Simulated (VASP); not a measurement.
# PmF3 (I4/mmm) in VASP: notebook, part 2 of 2

VASP 6.6.1.

## 4. Single point, LDA, collinear spin, ferromagnetic start

Contents of INCAR:

```
SYSTEM = PmF3
ALGO = Normal
EDIFF = 1E-6
ENCUT = 520
GGA = CA
ISIF = 2
ISMEAR = 0
ISPIN = 2
LASPH = .True.
LCHARG = .True.
LELF = .True.
LMAXMIX = 6
LORBIT = 11
LREAL = .False.
LVHAR = .True.
LWAVE = .False.
MAGMOM = 0 0 0 4
NBANDS = 30
NELM = 100
NUPDOWN = 0
PREC = Accurate
SIGMA = 0.05
```

Contents of KPOINTS:

```
k-points
0
Gamma
  7 7 7
  0 0 0
```

Contents of POSCAR:

```
PmF3
1.0
   -1.8579225000      1.8579225000      3.2515579600
    1.8579225000     -1.8579225000      3.2515579600
    1.8579225000      1.8579225000     -3.2515579600
F Pm
3 1
Direct
    0.7500000000      0.2500000000      0.5000000000
    0.2500000000      0.7500000000      0.5000000000
    0.5000000000      0.5000000000      0.0000000000
    0.0000000000      0.0000000000      0.0000000000
```

Potentials or basis: VASP PAW PBE potentials, release 64 (F, Pm).

Launch:

```bash
> cat potpaw_PBE.64/F/POTCAR potpaw_PBE.64/Pm/POTCAR > POTCAR
> mpirun -np 1 vasp_std > vasp.out
```

OUTCAR:

```text
SYSTEM = PmF3
   EDIFF = 1E-6
   ENCUT = 520
   GGA = CA
   ISIF = 2
   ISMEAR = 0
   ISPIN = 2
   LASPH = .True.
   LORBIT = 11
   LREAL = .False.
   NELM = 100
   NUPDOWN = 0
   PREC = Accurate

 ion  position               nearest neighbor table
   1  0.750  0.250  0.500-   4 2.47   4 2.47   4 2.47   4 2.47
   2  0.250  0.750  0.500-   4 2.47   4 2.47   4 2.47   4 2.47
   3  0.500  0.500  0.000-   4 2.63   4 2.63   4 2.63   4 2.63
   4  0.000  0.000  0.000-   1 2.47   2 2.47   1 2.47   2 2.47   1 2.47   2 2.47   1 2.47   2 2.47
                             3 2.63   3 2.63   3 2.63   3 2.63

  LATTYP: Found a body centered tetragonal cell.
 ALAT       =     3.7158450000
 C/A-ratio  =     1.7501041943

  Lattice vectors:

 A1 = (  -1.8579225000,   1.8579225000,   3.2515579600)
[... 1796 lines left out ...]

------------------------ aborting loop because EDIFF is reached ----------------------------------------

  FORCE on cell =-STRESS in cart. coord.  units (eV):
  Direction    XX          YY          ZZ          XY          YZ          ZX
  --------------------------------------------------------------------------------------
  -------------------------------------------------------------------------------------
  Total       -2.3636383     -2.3636383     -2.5359041      0.0000000      0.0000000      0.0000000
  in kB      -84.3499691    -84.3499691    -90.4975307      0.0000000      0.0000000      0.0000000
  external PRESSURE =     -86.3991563 kB  Pullay stress =       0.0000000 kB

 VOLUME and BASIS-vectors are now :
 -----------------------------------------------------------------------------
  energy-cutoff  :      520.00
  volume of cell :       44.90
      direct lattice vectors                 reciprocal lattice vectors
    -1.857922500  1.857922500  3.251557960     0.000000000  0.269117792  0.153772440
     1.857922500 -1.857922500  3.251557960     0.269117792  0.000000000  0.153772440
     1.857922500  1.857922500 -3.251557960     0.269117792  0.269117792  0.000000000

 POSITION                                       TOTAL-FORCE (eV/Angst)
 -----------------------------------------------------------------------------------
      0.00000      1.85792      1.62578         0.000000      0.000000     -0.000000
      1.85792      0.00000      1.62578         0.000000      0.000000     -0.000000
      0.00000      0.00000      3.25156        -0.000000     -0.000000      0.000000
      0.00000      0.00000      0.00000        -0.000000     -0.000000      0.000000
 -----------------------------------------------------------------------------------
    total drift:                               -0.000000     -0.000000     -0.000000

  FREE ENERGIE OF THE ION-ELECTRON SYSTEM (eV)
  ---------------------------------------------------
  free  energy   TOTEN  =       -28.1294685390 eV

  energy  without entropy=      -28.1072537796  energy(sigma->0) =      -28.11836116

 total charge

# of ion       s       p       d       f       tot
--------------------------------------------------
    1        1.731   4.348   0.000   0.000   6.079
    2        1.731   4.348   0.000   0.000   6.079
    3        1.730   4.331   0.000   0.000   6.061
    4        1.975   5.608   0.339   4.111  12.033
--------------------------------------------------
tot          7.166  18.635   0.339   4.111  30.251

 magnetization (x)

# of ion       s       p       d       f       tot
--------------------------------------------------
    1        0.000  -0.005   0.000   0.000  -0.005
    2        0.000  -0.005   0.000   0.000  -0.005
    3        0.000  -0.001   0.000   0.000  -0.001
    4        0.000   0.000   0.000   0.010   0.010
--------------------------------------------------
tot          0.001  -0.011   0.000   0.010   0.000
```

stdout:

```text
POSCAR found type information on POSCAR F Pm
 POSCAR found :  2 types and       4 ions
 scaLAPACK will be used
 -----------------------------------------------------------------------------
|                                                                             |
|                                                                             |
|     You enforced a specific xc type in the INCAR file but a different       |
|     I HOPE YOU KNOW WHAT YOU ARE DOING!                                     |
|                                                                             |
 -----------------------------------------------------------------------------

 LDA part: xc-table for (Slater(with rela. corr.)+CA(PZ))
 , standard interpolation
 POSCAR, INCAR and KPOINTS ok, starting setup
 FFT: planning ... GRIDC
 FFT: planning ... GRID_SOFT
 FFT: planning ... GRID
 WAVECAR not read
 entering main loop
```

It took 3.3 min on 1 thread of Intel Xeon Platinum 8375C at 2.90GHz (Ice Lake), shared host; peak memory 0.22 GiB.

Results:

```yaml
Free_energy: -28.1295 eV
Pressure: -8.6 GPa
Net_moment: 0.00 μB per cell
Valence_electrons_inside_the_program's_atomic_spheres: F 6.08, 6.06; Pm 12.03
```

Stress tensor (GPa, compression positive):
```
-8.43  0.00  0.00
 0.00 -8.43  0.00
 0.00  0.00 -9.05
```

Caveat: the magnetic or orbital state may not be the lowest; the moment is held away from its start; the PAW data sets were made with another functional, which shifts forces and pressure a little; spin-orbit coupling is left out, which moves the levels of the heavy elements; the total moment is fixed, so each spin has its own Fermi level; without U or exact exchange the f levels are misplaced, which can shift volumes.

## 5. The runs side by side

| level | spin | fixed moment (μB) | gap on the mesh (eV) | pressure (GPa) | moment (μB) |
| --- | --- | --- | --- | --- | --- |
| r2SCAN | collinear, ferromagnetic start | - | 2.32 | 0.2 | 4.00 |
| LDA | collinear, random start | - | 0.12 | -8.3 | 4.00 |
| LDA | collinear, ferromagnetic start | 0 | - | -8.6 | 0.00 |

Alike in all rows: task single point; potentials or basis VASP PAW PBE potentials, release 64 (F, Pm); cell as given; k mesh 7 × 7 × 7; cutoff (eV) 520; smearing gaussian 0.05 eV.

The pressure there spans -8.6 GPa (LDA) to 0.2 GPa (r2SCAN); a positive pressure means that this level wants a larger cell, a negative one a smaller.

Caveats: the magnetic or orbital state may not be the lowest; the PAW data sets were made with another functional, which shifts forces and pressure a little; spin-orbit coupling is left out, which moves the levels of the heavy elements; without U or exact exchange the f levels are misplaced, which can shift volumes; an odd mesh through Γ misses points on the zone boundary, where band edges often lie (some runs); the moment is held away from its start (some runs); the total moment is fixed, so each spin has its own Fermi level (some runs).

Absolute energies hang on the potentials; compare differences alone.
